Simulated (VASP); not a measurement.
# ScIn3 (Pm-3m) in VASP: further runs

ScIn3 is run at these levels: LDA, BLYP; tasks: single point.

Program: VASP 6.6.1. These are calculated values, not measurements. Logs are shortened: lines on timing, memory, paths and dates and some standing lists are left out, and cuts for length are marked.

### Step 1. The cell of the first run

It takes space group Pm-3m (No. 221, cubic). The conventional cell has a = 4.460 Å, b = 4.460 Å, c = 4.460 Å, α = 90.00°, β = 90.00°, γ = 90.00°. Within 4.1 Å of Sc (site symmetry m-3m) lie 12 In at 3.15 Å. In (site symmetry 4/mmm) has 4 Sc at 3.15 Å and 8 In at 3.15 Å within 4.1 Å.

### Step 2. Single point, LDA

File INCAR:

```
PREC     = Accurate       # precision mode
ENCUT    = 500            # plane-wave cutoff, eV
EDIFF    = 1E-6           # SCF threshold, eV
ISMEAR   = -1             # smearing method
SIGMA    = 0.15           # smearing width, eV
LREAL    = F              # projectors in reciprocal space
LASPH    = T              # aspherical terms in the spheres
NELM     = 120            # most SCF steps
ALGO     = Normal         # electronic algorithm
ISIF     = 2              # what is computed and relaxed
LWAVE    = F              # write WAVECAR
LCHARG   = T              # write CHGCAR
GGA      = CA             # functional
LELF     = T              # ELF
LVHAR    = T            
NBANDS   = 33             # bands
GGA_COMPAT= F
```

File KPOINTS:

```
regular mesh
0
Gamma
  5 5 5
```

File POSCAR:

```
ScIn3
1.0
    4.4600000000      0.0000000000      0.0000000000
    0.0000000000      4.4600000000      0.0000000000
    0.0000000000      0.0000000000      4.4600000000
Sc In
1 3
Direct
    0.0000000000      0.0000000000      0.0000000000
    0.0000000000      0.5000000000      0.5000000000
    0.5000000000      0.0000000000      0.5000000000
    0.5000000000      0.5000000000      0.0000000000
```

Potentials or basis: VASP PAW LDA potentials, release 64 (Sc_sv, In_d).

Started as:

```
$ cat potpaw_LDA.64/Sc_sv/POTCAR potpaw_LDA.64/In_d/POTCAR > POTCAR
$ mpirun -np 1 vasp_std > vasp.out
```

OUTCAR:

```text
PREC = Accurate
   ENCUT = 500
   EDIFF = 1E-6
   ISMEAR = -1
   LREAL = F
   LASPH = T
   NELM = 120
   ISIF = 2
   GGA = CA

 ion  position               nearest neighbor table
   1  0.000  0.000  0.000-   2 3.15   3 3.15   4 3.15   2 3.15   3 3.15   2 3.15   4 3.15   2 3.15
                             3 3.15   4 3.15   3 3.15   4 3.15
   2  0.000  0.500  0.500-   1 3.15   3 3.15   4 3.15   1 3.15   4 3.15   1 3.15   3 3.15   1 3.15
                             3 3.15   4 3.15   4 3.15   3 3.15
   3  0.500  0.000  0.500-   1 3.15   2 3.15   4 3.15   1 3.15   4 3.15   2 3.15   4 3.15   4 3.15
                             1 3.15   2 3.15   1 3.15   2 3.15
   4  0.500  0.500  0.000-   1 3.15   2 3.15   3 3.15   2 3.15   3 3.15   1 3.15   3 3.15   3 3.15
                             1 3.15   2 3.15   2 3.15   1 3.15

  LATTYP: Found a simple cubic cell.
 ALAT       =     4.4600000000

  Lattice vectors:

 A1 = (   4.4600000000,   0.0000000000,   0.0000000000)
 A2 = (   0.0000000000,   4.4600000000,   0.0000000000)
 A3 = (   0.0000000000,   0.0000000000,   4.4600000000)

Analysis of symmetry for initial positions (statically):
=====================================================================
 Subroutine PRICEL returns:
 Original cell was already a primitive cell.

 Routine SETGRP: Setting up the symmetry group for a
 simple cubic supercell.

 Subroutine GETGRP returns: Found 48 space group operations
 (whereof 48 operations were pure point group operations)
 out of a pool of 48 trial point group operations.

The static configuration has the point symmetry O_h .

Analysis of symmetry for dynamics (positions and initial velocities):
=====================================================================
 Subroutine PRICEL returns:
 Original cell was already a primitive cell.

 Routine SETGRP: Setting up the symmetry group for a
 simple cubic supercell.

 Subroutine GETGRP returns: Found 48 space group operations
 (whereof 48 operations were pure point group operations)
 out of a pool of 48 trial point group operations.

The dynamic configuration has the point symmetry O_h .

 Subroutine INISYM returns: Found 48 space group operations
 (whereof 48 operations are pure point group operations),
 and found     1 'primitive' translations

----------------------------------------------------------------------------------------

                                     Primitive cell

  volume of cell :      88.7165

  direct lattice vectors                    reciprocal lattice vectors
     4.460000000  0.000000000  0.000000000     0.224215247  0.000000000  0.000000000
     0.000000000  4.460000000  0.000000000     0.000000000  0.224215247  0.000000000
     0.000000000  0.000000000  4.460000000     0.000000000  0.000000000  0.224215247

  length of vectors
     4.460000000  4.460000000  4.460000000     0.224215247  0.224215247  0.224215247

  position of ions in fractional coordinates (direct lattice)
     0.000000000  0.000000000  0.000000000
     0.000000000  0.500000000  0.500000000
     0.500000000  0.000000000  0.500000000
     0.500000000  0.500000000  0.000000000

  ion indices of the primitive-cell ions
   primitive index   ion index
                 1           1
                 2           2
                 3           3
                 4           4

----------------------------------------------------------------------------------------

 KPOINTS: regular mesh

Automatic generation of k-mesh.
 Grid dimensions read from file:
 generate k-points for:    5    5    5

 Generating k-lattice:

  Cartesian coordinates                     Fractional coordinates (reciprocal lattice)
     0.044843049  0.000000000  0.000000000     0.200000000  0.000000000  0.000000000
     0.000000000  0.044843049  0.000000000     0.000000000  0.200000000  0.000000000
     0.000000000  0.000000000  0.044843049     0.000000000  0.000000000  0.200000000

  Length of vectors
     0.044843049  0.044843049  0.044843049

  Shift w.r.t. Gamma in fractional coordinates (k-lattice)
     0.000000000  0.000000000  0.000000000

 Subroutine IBZKPT returns following result:
 ===========================================

 Found     10 irreducible k-points:

 Following reciprocal coordinates:
            Coordinates               Weight
  0.000000  0.000000  0.000000      1.000000
  0.200000  0.000000  0.000000      6.000000
  0.400000  0.000000  0.000000      6.000000
  0.200000  0.200000  0.000000     12.000000
  0.400000  0.200000  0.000000     24.000000
  0.400000  0.400000  0.000000     12.000000
  0.200000  0.200000  0.200000      8.000000
  0.400000  0.200000  0.200000     24.000000
  0.400000  0.400000  0.200000     24.000000
  0.400000  0.400000  0.400000      8.000000
   k-points           NKPTS =     10   k-points in BZ     NKDIM =     10   number of bands    NBANDS=     33
   number of dos      NEDOS =    301   number of ions     NIONS =      4
   total plane-waves  NPLWV =  46656
   dimension x,y,z NGX =    36 NGY =   36 NGZ =   36
   dimension x,y,z NGXF=    72 NGYF=   72 NGZF=   72
   ions per type =               1   3
   NGX,Y,Z   is equivalent  to a cutoff of  13.42, 13.42, 13.42 a.u.
   NGXF,Y,Z  is equivalent  to a cutoff of  26.84, 26.84, 26.84 a.u.
 SYSTEM =  unknown system
   PREC   = accura    normal or accurate (medium, high low for compatibility)
   ISTART =      0    job   : 0-new  1-cont  2-samecut
   ICHARG =      2    charge: 1-file 2-atom 10-const
   ISPIN  =      1    spin polarized calculation?
   LNONCOLLINEAR =      F non collinear calculations
   LSORBIT =      F    spin-orbit coupling
   LASPH  =      T    aspherical Exc in radial PAW
   ENCUT  =  500.0 eV  36.75 Ry    6.06 a.u.   8.13  8.13  8.13*2*pi/ulx,y,z
   NELM   =    120;   NELMIN=  2; NELMDL= -5     # of ELM steps
   EDIFF  = 0.1E-05   stopping-criterion for ELM
   LREAL  =      F    real-space projection
   EDIFFG = 0.1E-04   stopping-criterion for IOM
   NSW    =      0    number of steps for IOM
   IBRION =     -1    ionic relax: 0-MD 1-quasi-New 2-CG
   NFREE  =      0    steps in history (QN), initial steepest desc. (CG)
   ISIF   =      2    stress and relaxation
   ISYM   =      2    0-nonsym 1-usesym 2-fastsym
   POTIM  = 0.5000    time-step for ionic-motion
   TEBEG  =    0.0;   TEEND  =   0.0 temperature during run
   PSTRESS=    0.0 pullay stress
   NELECT =      50.0000    total number of electrons
   NUPDOWN=      -1.0000    fix difference up-down
   EMIN   =  10.00;   EMAX   =-10.00  energy-range for DOS
   EFERMI =   0.00;   METHOD = LEGACY
   ISMEAR =    -1;   SIGMA  =   0.15  broadening in eV -4-tet -1-fermi 0-gaus
   EFERMI_NEDOS =   21; number of points for ismear=-14 and -15
   IALGO  =     38    algorithm
   IMIX   =      4    mixing-type and parameters
     AMIX     =   0.40;   BMIX     =  1.00
     AMIX_MAG =   1.60;   BMIX_MAG =  1.00
  volume/ion in A,a.u.               =      22.18       149.67
  Fermi-wavevector in a.u.,A,eV,Ry     =   1.352270  2.555419 24.880066  1.828633
  Thomas-Fermi vector in A             =   2.479622
   LORBIT       =      0    0 simple, 1 ext, 2 COOP (PROOUT), +10 PAW based schemes
   GGA     = CA    functional components
   LHFCALC =     F    Hartree Fock is set to
   AEXX    =    0.0000 exact exchange contribution
   IVDW    =     0    specifies the selected vdW correction
   LEPSILON=     F    determine dielectric tensor
   LRPA    =     F    only Hartree local field effects (RPA)
 non-spin polarized calculation
  energy-cutoff  :      500.00
  volume of cell :       88.72
 maximum number of plane-waves:      2301
 NGX is ok and might be reduce to    36
   NGX = 17   NGY = 17   NGZ = 17

 number of electron      50.0000012 magnetization

 Free energy of the ion-electron system (eV)
  ---------------------------------------------------
  ext. energy  EPLUGINS =         0.00000000
  ---------------------------------------------------
  free energy    TOTEN  =       -18.05000993 eV

  energy without entropy =      -17.90257874  energy(sigma->0) =      -17.97629433

 E-fermi :   7.9962     XC(G=0): -11.1493

 val. band max:        7.8007716382   @ k =   0.4000   0.4000   0.0000
 cond. band min:       8.1008391727   @ k =   0.2000   0.2000   0.0000
 fundamental gap:      0.3000675345
 Fermi energy:         7.9962295052

 k-point     1 :       0.0000    0.0000    0.0000
  band No.  band energies     occupation
      1     -41.2174      2.00000
      2     -20.2109      2.00000
      3     -20.2109      2.00000
      4     -20.2109      2.00000
      5      -6.9197      2.00000
      6      -6.9015      2.00000
[... 25 lines left out ...]
     32      12.5294      0.00000
     33      12.5294      0.00000

 k-point     2 :       0.2000    0.0000    0.0000
  band No.  band energies     occupation
      1     -41.2172      2.00000
      2     -20.2149      2.00000
      3     -20.2110      2.00000
      4     -20.2110      2.00000
      5      -6.8876      2.00000
      6      -6.8676      2.00000
[... 25 lines left out ...]
     32      12.4772      0.00000
     33      12.4772      0.00000

 k-point     3 :       0.4000    0.0000    0.0000
  band No.  band energies     occupation
      1     -41.2170      2.00000
      2     -20.2215      2.00000
      3     -20.2113      2.00000
      4     -20.2113      2.00000
      5      -6.8631      2.00000
      6      -6.7569      2.00000
[... 25 lines left out ...]
     32      11.3863      0.00000
     33      11.5174      0.00000

 k-point     4 :       0.2000    0.2000    0.0000
  band No.  band energies     occupation
      1     -41.2171      2.00000
      2     -20.2153      2.00000
      3     -20.2143      2.00000
      4     -20.2112      2.00000
      5      -6.8453      2.00000
      6      -6.8392      2.00000
[... 169 lines left out ...]
     32      12.2757      0.00000
     33      13.0605      0.00000

 k-point     9 :       0.4000    0.4000    0.2000
  band No.  band energies     occupation
      1     -41.2167      2.00000
      2     -20.2195      2.00000
      3     -20.2190      2.00000
      4     -20.2141      2.00000
      5      -6.7558      2.00000
      6      -6.6959      2.00000
[... 25 lines left out ...]
     32      12.2057      0.00000
     33      13.2874      0.00000

 k-point    10 :       0.4000    0.4000    0.4000
  band No.  band energies     occupation
      1     -41.2165      2.00000
      2     -20.2186      2.00000
      3     -20.2180      2.00000
      4     -20.2180      2.00000
      5      -6.7708      2.00000
      6      -6.7219      2.00000
[... 25 lines left out ...]
     32      11.1260      0.00000
     33      16.1584      0.00000

------------------------ aborting loop because EDIFF is reached ----------------------------------------

  FORCE on cell =-STRESS in cart. coord.  units (eV):
  Direction    XX          YY          ZZ          XY          YZ          ZX
  --------------------------------------------------------------------------------------
  -------------------------------------------------------------------------------------
  Total       -1.4758596     -1.4758596     -1.4758596     -0.0000000      0.0000000     -0.0000000
  in kB      -26.6533040    -26.6533040    -26.6533040     -0.0000000      0.0000000     -0.0000000
  external PRESSURE =     -26.6533040 kB  Pullay stress =       0.0000000 kB

 VOLUME and BASIS-vectors are now :
 -----------------------------------------------------------------------------
  energy-cutoff  :      500.00
  volume of cell :       88.72
      direct lattice vectors                 reciprocal lattice vectors
     4.460000000  0.000000000  0.000000000     0.224215247  0.000000000  0.000000000
     0.000000000  4.460000000  0.000000000     0.000000000  0.224215247  0.000000000
     0.000000000  0.000000000  4.460000000     0.000000000  0.000000000  0.224215247

 POSITION                                       TOTAL-FORCE (eV/Angst)
 -----------------------------------------------------------------------------------
      0.00000      0.00000      0.00000         0.000000      0.000000      0.000000
      0.00000      2.23000      2.23000         0.000000      0.000000      0.000000
      2.23000      0.00000      2.23000         0.000000      0.000000      0.000000
      2.23000      2.23000      0.00000         0.000000      0.000000      0.000000
 -----------------------------------------------------------------------------------
    total drift:                                0.000000      0.000000      0.000000

  FREE ENERGIE OF THE ION-ELECTRON SYSTEM (eV)
  ---------------------------------------------------
  free  energy   TOTEN  =       -18.0500099274 eV

  energy  without entropy=      -17.9025787393  energy(sigma->0) =      -17.97629433
```

It took 50 s on 1 thread of Intel Xeon 8259CL, shared host; peak memory 0.18 GiB.

What came out:

```
Free energy            : -18.0500 eV
Pressure               : -2.7 GPa
Band gap on the k mesh : zero (bands 25 and 26 overlap by 2.14 eV)
```

Caveat: spin-orbit coupling is left out, which moves the levels of the heavy elements.

### Step 3. Single point, BLYP

File INCAR:

```
PREC = Accurate
ENCUT = 500
EDIFF = 1E-6
ISMEAR = -1
SIGMA = 0.15
LREAL = F
LASPH = T
NELM = 120
ALGO = Normal
ISIF = 2
LWAVE = F
LCHARG = F
GGA = B5
ALDAX = 1.0
AGGAX = 1.0
AGGAC = 1.0
ALDAC = 0.0
NBANDS = 33
GGA_COMPAT = F
```

KPOINTS is that of step 2.

POSCAR is that of step 2.

Potentials or basis: VASP PAW PBE potentials, release 64 (Sc_sv, In_d).

Started as:

```
$ cat potpaw_PBE.64/Sc_sv/POTCAR potpaw_PBE.64/In_d/POTCAR > POTCAR
$ mpirun -np 1 vasp_std > vasp.out
```

Run time: 78 s. Hardware: 1 thread of Intel Xeon 8259CL, shared host; peak memory 0.21 GiB.

It converged, with:

```
Free energy            : -11.5980 eV
Pressure               : 7.6 GPa
Band gap on the k mesh : zero (bands 25 and 26 overlap by 2.10 eV)
```

Levels at points of the mesh, in eV from the Fermi level:
| k point | band 22 | band 23 | band 24 | band 25 | band 26 | band 27 | band 28 | band 29 |
| --- | --- | --- | --- | --- | --- | --- | --- | --- |
| (0.00, 0.00, 0.00) | -2.57 | -1.83 | -1.83 | -1.83 | 1.33 | 1.33 | 1.33 | 2.74 |

Caveat: the cell stands under pressure; the PAW data sets were made with another functional, which shifts forces and pressure a little; spin-orbit coupling is left out, which moves the levels of the heavy elements.

The gap in the log of VASP goes by the Fermi energy; the results here count the filled bands.